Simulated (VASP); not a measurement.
# LaAlH6 (R-3m) in VASP: notebook

The runs below take LaAlH6 through single point, relaxation of cell and atoms, with r2SCAN.

Program: VASP 6.6.1. These are calculated values, not measurements. Logs are shortened: lines on timing, memory, paths and dates and some standing lists are left out, and cuts for length are marked.

**1. The cell of the first run**

It takes space group R-3m (No. 166, trigonal). The conventional cell has a = 6.522 Å, b = 6.522 Å, c = 6.297 Å, α = 90.00°, β = 90.00°, γ = 120.00°. Within 2.3 Å of Al (site symmetry -3m) lie 6 H at 1.72 Å. H (site symmetry m) has 1 Al at 1.72 Å and 3 H at 2.29 to 2.30 Å within 2.3 Å. La (site symmetry -3m) has 12 H at 2.44 Å and 2 Al at 3.15 Å within 3.2 Å.

**2. Single point, r2SCAN**

POSCAR

```
LaAlH6
1.0
    3.2609554943      1.8827135308      2.0991496574
   -3.2609554943      1.8827135308      2.0991496574
    0.0000000000     -3.7654270665      2.0991496530
Al H La
1 6 1
Direct
    0.0000000000      0.0000000000      0.0000000000
    0.9391976777      0.2916483716      0.2916483716
    0.2916483716      0.9391976777      0.2916483716
    0.2916483716      0.2916483716      0.9391976777
    0.0608023223      0.7083516284      0.7083516284
    0.7083516284      0.0608023223      0.7083516284
    0.7083516284      0.7083516284      0.0608023223
    0.5000000000      0.5000000000      0.5000000000
```

INCAR.step1

```
SYSTEM = LaAlH6
ALGO     = Normal         ! electronic algorithm
EDIFF    = 1E-4           ! SCF threshold, eV
ENCUT    = 520            ! plane-wave cutoff, eV
GGA      = PE             ! functional
ISMEAR   = 0              ! smearing method
LASPH    = .TRUE.         ! aspherical terms in the spheres
LCHARG   = .FALSE.        ! write CHGCAR
LREAL    = .FALSE.        ! projectors in reciprocal space
LWAVE    = .TRUE.         ! write WAVECAR
NBANDS   = 20             ! bands
NELM     = 100            ! most SCF steps
PREC     = Accurate       ! precision mode
SIGMA    = 0.02           ! smearing width, eV
```

INCAR.step2

```
SYSTEM = LaAlH6
ALGO     = Normal         ! electronic algorithm
EDIFF    = 1E-7           ! SCF threshold, eV
ENCUT    = 520            ! plane-wave cutoff, eV
ISIF     = 2              ! what is computed and relaxed
ISMEAR   = 0              ! smearing method
ISTART   = 1            
LASPH    = .TRUE.         ! aspherical terms in the spheres
LCHARG   = .TRUE.         ! write CHGCAR
LELF     = .TRUE.         ! ELF
LMIXTAU  = .TRUE.       
LREAL    = .FALSE.        ! projectors in reciprocal space
LVHAR    = .TRUE.       
LWAVE    = .FALSE.        ! write WAVECAR
METAGGA  = R2SCAN         ! meta-GGA
NBANDS   = 20             ! bands
NELM     = 100            ! most SCF steps
PREC     = Accurate       ! precision mode
SIGMA    = 0.02           ! smearing width, eV
```

KPOINTS

```
k-points
0
G
  6 6 6
  0 0 0
```

Potentials or basis: VASP PAW PBE potentials, release 64 (Al, H, La).

On the command line:

```sh
> cat potpaw_PBE.64/Al/POTCAR potpaw_PBE.64/H/POTCAR potpaw_PBE.64/La/POTCAR > POTCAR
> cp INCAR.step1 INCAR
> mpirun -np 1 vasp_std > vasp.out
> cp INCAR.step2 INCAR
> mpirun -np 1 vasp_std > vasp.out
```

OUTCAR:

```text
SYSTEM = LaAlH6
   EDIFF = 1E-7
   ENCUT = 520
   ISIF = 2
   ISMEAR = 0
   ISTART = 1
   LASPH = .TRUE.
   LREAL = .FALSE.
   METAGGA = R2SCAN
   NELM = 100
   PREC = Accurate

 ion  position               nearest neighbor table
   1  0.000  0.000  0.000-   4 1.72   7 1.72   2 1.72   5 1.72   6 1.72   3 1.72   8 3.15   8 3.15

   2  0.939  0.292  0.292-   1 1.72
   3  0.292  0.939  0.292-   1 1.72
   4  0.292  0.292  0.939-   1 1.72
   5  0.061  0.708  0.708-   1 1.72
   6  0.708  0.061  0.708-   1 1.72
   7  0.708  0.708  0.061-   1 1.72
   8  0.500  0.500  0.500-   1 3.15   1 3.15

  LATTYP: Found a trigonal (rhomboedric) cell.
 ALAT       =     4.3110173114
 COS(alpha) =    -0.1443535077

  Lattice vectors:

 A1 = (   3.2609554943,   1.8827135308,   2.0991496574)
 A2 = (  -3.2609554943,   1.8827135308,   2.0991496574)
 A3 = (   0.0000000000,  -3.7654270665,   2.0991496530)

Analysis of symmetry for initial positions (statically):
=====================================================================
 Subroutine PRICEL returns:
 Original cell was already a primitive cell.

 Routine SETGRP: Setting up the symmetry group for a
 trigonal (rhombohedral) supercell.

 Subroutine GETGRP returns: Found 12 space group operations
 (whereof 12 operations were pure point group operations)
 out of a pool of 12 trial point group operations.

The static configuration has the point symmetry D_3d.

Analysis of symmetry for dynamics (positions and initial velocities):
=====================================================================
 Subroutine PRICEL returns:
 Original cell was already a primitive cell.

 Routine SETGRP: Setting up the symmetry group for a
 trigonal (rhombohedral) supercell.

 Subroutine GETGRP returns: Found 12 space group operations
 (whereof 12 operations were pure point group operations)
 out of a pool of 12 trial point group operations.

The dynamic configuration has the point symmetry D_3d.

 Subroutine INISYM returns: Found 12 space group operations
 (whereof 12 operations are pure point group operations),
 and found     1 'primitive' translations

----------------------------------------------------------------------------------------

                                     Primitive cell

  volume of cell :      77.3257

  direct lattice vectors                    reciprocal lattice vectors
     3.260955494  1.882713531  2.099149657     0.153329293  0.088524708  0.158794459
    -3.260955494  1.882713531  2.099149657    -0.153329293  0.088524708  0.158794459
     0.000000000 -3.765427067  2.099149653     0.000000000 -0.177049417  0.158794459

  length of vectors
     4.311017311  4.311017311  4.311017311     0.237828039  0.237828039  0.237828039

  position of ions in fractional coordinates (direct lattice)
     0.000000000  0.000000000  0.000000000
     0.939197678  0.291648372  0.291648372
     0.291648372  0.939197678  0.291648372
     0.291648372  0.291648372  0.939197678
     0.060802322  0.708351628  0.708351628
     0.708351628  0.060802322  0.708351628
     0.708351628  0.708351628  0.060802322
     0.500000000  0.500000000  0.500000000

  ion indices of the primitive-cell ions
   primitive index   ion index
                 1           1
                 2           2
                 3           3
                 4           4
                 5           5
                 6           6
                 7           7
                 8           8

----------------------------------------------------------------------------------------

 KPOINTS: k-points

Automatic generation of k-mesh.
 Grid dimensions read from file:
 generate k-points for:    6    6    6

 Generating k-lattice:

  Cartesian coordinates                     Fractional coordinates (reciprocal lattice)
     0.025554882  0.014754118  0.026465743     0.166666667  0.000000000  0.000000000
    -0.025554882  0.014754118  0.026465743     0.000000000  0.166666667  0.000000000
     0.000000000 -0.029508236  0.026465743    -0.000000000 -0.000000000  0.166666667

  Length of vectors
     0.039638007  0.039638007  0.039638007

  Shift w.r.t. Gamma in fractional coordinates (k-lattice)
     0.000000000  0.000000000  0.000000000

 Subroutine IBZKPT returns following result:
 ===========================================

 Found     32 irreducible k-points:

 Following reciprocal coordinates:
            Coordinates               Weight
  0.000000  0.000000  0.000000      1.000000
  0.166667  0.000000  0.000000      6.000000
  0.333333  0.000000  0.000000      6.000000
  0.500000  0.000000  0.000000      3.000000
  0.166667  0.166667  0.000000      6.000000
  0.333333  0.166667  0.000000     12.000000
[... 16 lines left out ...]
  0.500000  0.500000  0.166667      6.000000
 -0.333333  0.500000  0.166667     12.000000
 [... further k-points ...]
   k-points           NKPTS =     32   k-points in BZ     NKDIM =     32   number of bands    NBANDS=     20
   number of dos      NEDOS =    301   number of ions     NIONS =      8
   total plane-waves  NPLWV =  32768
   dimension x,y,z NGX =    32 NGY =   32 NGZ =   32
   dimension x,y,z NGXF=    64 NGYF=   64 NGZF=   64
   ions per type =               1   6   1
   NGX,Y,Z   is equivalent  to a cutoff of  12.34, 12.34, 12.34 a.u.
   NGXF,Y,Z  is equivalent  to a cutoff of  24.68, 24.68, 24.68 a.u.
 SYSTEM =  LaAlH6
   PREC   = accura    normal or accurate (medium, high low for compatibility)
   ISTART =      1    job   : 0-new  1-cont  2-samecut
   ICHARG =      0    charge: 1-file 2-atom 10-const
   ISPIN  =      1    spin polarized calculation?
   LNONCOLLINEAR =      F non collinear calculations
   LSORBIT =      F    spin-orbit coupling
   LASPH  =      T    aspherical Exc in radial PAW
   ENCUT  =  520.0 eV  38.22 Ry    6.18 a.u.   8.02  8.02  8.02*2*pi/ulx,y,z
   NELM   =    100;   NELMIN=  2; NELMDL=  0     # of ELM steps
   EDIFF  = 0.1E-06   stopping-criterion for ELM
   LREAL  =      F    real-space projection
   EDIFFG = 0.1E-05   stopping-criterion for IOM
   NSW    =      0    number of steps for IOM
   IBRION =     -1    ionic relax: 0-MD 1-quasi-New 2-CG
   NFREE  =      0    steps in history (QN), initial steepest desc. (CG)
   ISIF   =      2    stress and relaxation
   ISYM   =      2    0-nonsym 1-usesym 2-fastsym
   POTIM  = 0.5000    time-step for ionic-motion
   TEBEG  =    0.0;   TEEND  =   0.0 temperature during run
   PSTRESS=    0.0 pullay stress
   NELECT =      20.0000    total number of electrons
   NUPDOWN=      -1.0000    fix difference up-down
   EMIN   =  10.00;   EMAX   =-10.00  energy-range for DOS
   EFERMI =   0.00;   METHOD = LEGACY
   ISMEAR =     0;   SIGMA  =   0.02  broadening in eV -4-tet -1-fermi 0-gaus
   EFERMI_NEDOS =   21; number of points for ismear=-14 and -15
   IALGO  =     38    algorithm
   IMIX   =      4    mixing-type and parameters
     AMIX     =   0.40;   BMIX     =  1.00
     AMIX_MAG =   1.60;   BMIX_MAG =  1.00
  volume/ion in A,a.u.               =       9.67        65.23
  Fermi-wavevector in a.u.,A,eV,Ry     =   1.043062  1.971102 14.802852  1.087979
  Thomas-Fermi vector in A             =   2.177755
   LORBIT       =      0    0 simple, 1 ext, 2 COOP (PROOUT), +10 PAW based schemes
   METAGGA = R2SCAN    functional components
   LHFCALC =     F    Hartree Fock is set to
   AEXX    =    0.0000 exact exchange contribution
   IVDW    =     0    specifies the selected vdW correction
   LEPSILON=     F    determine dielectric tensor
   LRPA    =     F    only Hartree local field effects (RPA)
 non-spin polarized calculation
 Gauss-broadening in eV      SIGMA  =   0.02
  energy-cutoff  :      520.00
  volume of cell :       77.33
 maximum number of plane-waves:      2138
   NGX = 17   NGY = 17   NGZ = 17

 number of electron      19.9999999 magnetization

 Free energy of the ion-electron system (eV)
  ---------------------------------------------------
  ext. energy  EPLUGINS =         0.00000000
  ---------------------------------------------------
  free energy    TOTEN  =       -60.67608659 eV

  energy without entropy =      -60.67608659  energy(sigma->0) =      -60.67608659

 E-fermi :   3.5711     XC(G=0):  -9.8453

 val. band max:        3.3831554375   @ k =   0.5000   0.0000   0.0000
 cond. band min:       6.3413560502   @ k =   0.0000   0.0000   0.0000
 fundamental gap:      2.9582006128
 Fermi energy:         3.5710896233

 k-point     1 :       0.0000    0.0000    0.0000
  band No.  band energies     occupation
      1     -28.7112      2.00000
      2     -12.0923      2.00000
      3     -11.8602      2.00000
      4     -11.8602      2.00000
      5      -4.4610      2.00000
      6       1.1620      2.00000
[... 12 lines left out ...]
     19       8.0397      0.00000
     20       8.0397      0.00000

 k-point     2 :       0.1667    0.0000    0.0000
  band No.  band energies     occupation
      1     -28.7069      2.00000
      2     -12.1305      2.00000
      3     -11.9156      2.00000
      4     -11.8558      2.00000
      5      -4.1611      2.00000
      6       0.4560      2.00000
[... 12 lines left out ...]
     19       8.1357      0.00000
     20       8.5196      0.00000
[... 465 lines left out ...]
      3     -12.2253      2.00000
      4     -11.9501      2.00000
      5      -2.8016      2.00000
      6       0.1168      2.00000
[... 12 lines left out ...]
     19       8.8690      0.00000
     20       9.4014      0.00000

 k-point    24 :      -0.3333    0.5000    0.1667
  band No.  band energies     occupation
      1     -28.6781      2.00000
      2     -12.2782      2.00000
      3     -12.1509      2.00000
      4     -11.9548      2.00000
      5      -2.5869      2.00000
      6      -0.4857      2.00000
[... 12 lines left out ...]
     19       8.4302      0.00000
     20       9.4253      0.00000

 [... further k-points ...]

------------------------ aborting loop because EDIFF is reached ----------------------------------------

  FORCE on cell =-STRESS in cart. coord.  units (eV):
  Direction    XX          YY          ZZ          XY          YZ          ZX
  --------------------------------------------------------------------------------------
  -------------------------------------------------------------------------------------
  Total       -0.1636343     -0.1636343     -0.2266562      0.0000000      0.0000000      0.0000000
  in kB       -3.3904807     -3.3904807     -4.6962855      0.0000000      0.0000000      0.0000000
  external PRESSURE =      -3.8257490 kB  Pullay stress =       0.0000000 kB

 VOLUME and BASIS-vectors are now :
 -----------------------------------------------------------------------------
  energy-cutoff  :      520.00
  volume of cell :       77.33
      direct lattice vectors                 reciprocal lattice vectors
     3.260955494  1.882713531  2.099149657     0.153329293  0.088524708  0.158794459
    -3.260955494  1.882713531  2.099149657    -0.153329293  0.088524708  0.158794459
     0.000000000 -3.765427067  2.099149653     0.000000000 -0.177049417  0.158794459

 POSITION                                       TOTAL-FORCE (eV/Angst)
 -----------------------------------------------------------------------------------
      0.00000      0.00000      0.00000        -0.000000      0.000000     -0.000000
      2.11163      1.21915      3.19594         0.004078      0.002355     -0.004362
     -2.11163      1.21915      3.19594        -0.004078      0.002355     -0.004362
      0.00000     -2.43830      3.19594        -0.000000     -0.004709     -0.004362
     -2.11163     -1.21915      3.10151        -0.004078     -0.002355      0.004362
      2.11163     -1.21915      3.10151         0.004078     -0.002355      0.004362
      0.00000      2.43830      3.10151        -0.000000      0.004709      0.004362
      0.00000     -0.00000      3.14872        -0.000000      0.000000     -0.000000
 -----------------------------------------------------------------------------------
    total drift:                                0.000000     -0.000000     -0.000000

  FREE ENERGIE OF THE ION-ELECTRON SYSTEM (eV)
  ---------------------------------------------------
  free  energy   TOTEN  =       -60.6760865857 eV

  energy  without entropy=      -60.6760865857  energy(sigma->0) =      -60.67608659
```

Run time: 5.6 min. Hardware: 1 thread of Oxide Virtual Turin-like, shared host; peak memory 0.2 GiB.

Results:

| Item | Value |
| --- | --- |
| Free energy | -60.6761 eV |
| Pressure | -0.4 GPa |
| Largest force | 0.006 eV/Å |
| Band gap on the k mesh | 2.96 eV (least direct gap 3.54 eV) |

Forces in eV/Å, atoms in the order of the input:
```
Al   0.000  0.000  0.000
H    0.004  0.002 -0.004
H   -0.004  0.002 -0.004
H    0.000 -0.005 -0.004
H   -0.004 -0.002  0.004
H    0.004 -0.002  0.004
H    0.000  0.005  0.004
La   0.000  0.000  0.000
```

Stress tensor (GPa, compression positive):
```
-0.34  0.00  0.00
 0.00 -0.34  0.00
 0.00  0.00 -0.47
```

Caveat: the PAW data sets were made with another functional, which shifts forces and pressure a little; spin-orbit coupling is left out, which moves the levels of the heavy elements. A k mesh can miss the band edges.

**3. Single point, r2SCAN**

POSCAR

```
LaAlH6
1.0
   -3.2609554943      5.6481405973      0.0000000045
   -6.5219109886      0.0000000000      0.0000000000
   -3.2609554943      1.8827135258      8.3965986253
Al H La
4 24 4
Direct
    0.5000000000      0.5000000000      0.5000000000
    0.7500000000      0.7500000000      0.7500000000
    0.0000000000      0.0000000000      0.0000000000
    0.2500000000      0.2500000000      0.2500000000
    0.0889752336      0.4414259275      0.3806236052
    0.3389752336      0.6914259275      0.6306236052
    0.5889752336      0.9414259275      0.8806236052
    0.8389752336      0.1914259275      0.1306236052
    0.0889752336      0.0889752336      0.3806236052
    0.3389752336      0.3389752336      0.6306236052
    0.5889752336      0.5889752336      0.8806236052
    0.8389752336      0.8389752336      0.1306236052
    0.4414259275      0.0889752336      0.3806236052
    0.6914259275      0.3389752336      0.6306236052
    0.9414259275      0.5889752336      0.8806236052
    0.1914259275      0.8389752336      0.1306236052
    0.6610247664      0.3085740725      0.3693763948
    0.9110247664      0.5585740725      0.6193763948
    0.1610247664      0.8085740725      0.8693763948
    0.4110247664      0.0585740725      0.1193763948
    0.6610247664      0.6610247664      0.3693763948
    0.9110247664      0.9110247664      0.6193763948
    0.1610247664      0.1610247664      0.8693763948
    0.4110247664      0.4110247664      0.1193763948
    0.3085740725      0.6610247664      0.3693763948
    0.5585740725      0.9110247664      0.6193763948
    0.8085740725      0.1610247664      0.8693763948
    0.0585740725      0.4110247664      0.1193763948
    0.8750000000      0.8750000000      0.3750000000
    0.1250000000      0.1250000000      0.6250000000
    0.3750000000      0.3750000000      0.8750000000
    0.6250000000      0.6250000000      0.1250000000
```

INCAR.step1

```
PREC = Accurate ; ENCUT = 520
ISMEAR = 0 ; SIGMA = 0.02
LREAL = Auto ; LASPH = T
NELM = 80 ; NBANDS = 62
GGA = PE ; ALGO = Normal
EDIFF = 1E-4 ; LWAVE = T
LCHARG = F
```

INCAR.step2

```
PREC = Accurate ; ENCUT = 520
EDIFF = 1E-6 ; ISMEAR = 0
SIGMA = 0.02 ; LREAL = Auto
LASPH = T ; NELM = 80
ALGO = Normal ; ISIF = 2
LWAVE = F ; LCHARG = F
METAGGA = R2SCAN ; LMIXTAU = T
NBANDS = 62 ; ISTART = 1
```

KPOINTS

```
Automatic mesh
0
Gamma
  2 2 2
```

Potentials or basis: VASP PAW PBE potentials, release 64 (Al, H, La).

On the command line:

```sh
> cat potpaw_PBE.64/Al/POTCAR potpaw_PBE.64/H/POTCAR potpaw_PBE.64/La/POTCAR > POTCAR
> cp INCAR.step1 INCAR
> mpirun -np 1 vasp_std > vasp.out
> cp INCAR.step2 INCAR
> mpirun -np 1 vasp_std > vasp.out
```

Run time: 36 min. Hardware: 1 thread of Oxide Virtual Turin-like, shared host; peak memory 0.49 GiB.

It converged, with:

```yaml
Free_energy: -242.5602 eV
Pressure: -0.3 GPa
Largest_force: 0.020 eV/Å
Band_gap_on_the_k_mesh: 2.96 eV
```

Forces in eV/Å, atoms in the order of the input:
```
Al   0.000  0.000  0.000
Al   0.000  0.000  0.000
Al   0.000  0.000  0.000
Al   0.000  0.000  0.000
H    0.017  0.010 -0.001
H    0.017  0.010 -0.001
H    0.017  0.010 -0.001
H    0.017  0.010 -0.001
H   -0.017  0.010 -0.001
H   -0.017  0.010 -0.001
H   -0.017  0.010 -0.001
H   -0.017  0.010 -0.001
H    0.000 -0.020 -0.001
H    0.000 -0.020 -0.001
H    0.000 -0.020 -0.001
H    0.000 -0.020 -0.001
H   -0.017 -0.010  0.001
H   -0.017 -0.010  0.001
H   -0.017 -0.010  0.001
H   -0.017 -0.010  0.001
H    0.017 -0.010  0.001
H    0.017 -0.010  0.001
H    0.017 -0.010  0.001
H    0.017 -0.010  0.001
H    0.000  0.020  0.001
H    0.000  0.020  0.001
H    0.000  0.020  0.001
H    0.000  0.020  0.001
La   0.000  0.000  0.000
La   0.000  0.000  0.000
La   0.000  0.000  0.000
La   0.000  0.000  0.000
```

Stress tensor (GPa, compression positive):
```
-0.08  0.00  0.00
 0.00 -0.08  0.00
 0.00  0.00 -0.68
```

Levels at points of the mesh, in eV from the valence-band top:
```csv
k point,band 38,band 39,band 40,band 41,band 42,band 43
"(0.00, 0.00, 0.00)",-0.55,-0.55,-0.55,2.96,3.79,3.93
"(0.50, 0.00, 0.00)",-0.77,-0.39,-0.39,3.42,3.42,3.63
"(0.50, 0.50, 0.00)",-0.62,-0.36,0.00,3.02,3.52,3.52
"(0.00, 0.00, 0.50)",-0.60,-0.60,-0.60,3.35,3.35,3.80
```

Caveat: the k points lie up to 0.57 Å⁻¹ apart; the PAW data sets were made with another functional, which shifts forces and pressure a little; spin-orbit coupling is left out, which moves the levels of the heavy elements. A k mesh can miss the band edges.

(Continued in part 2 of 2.)
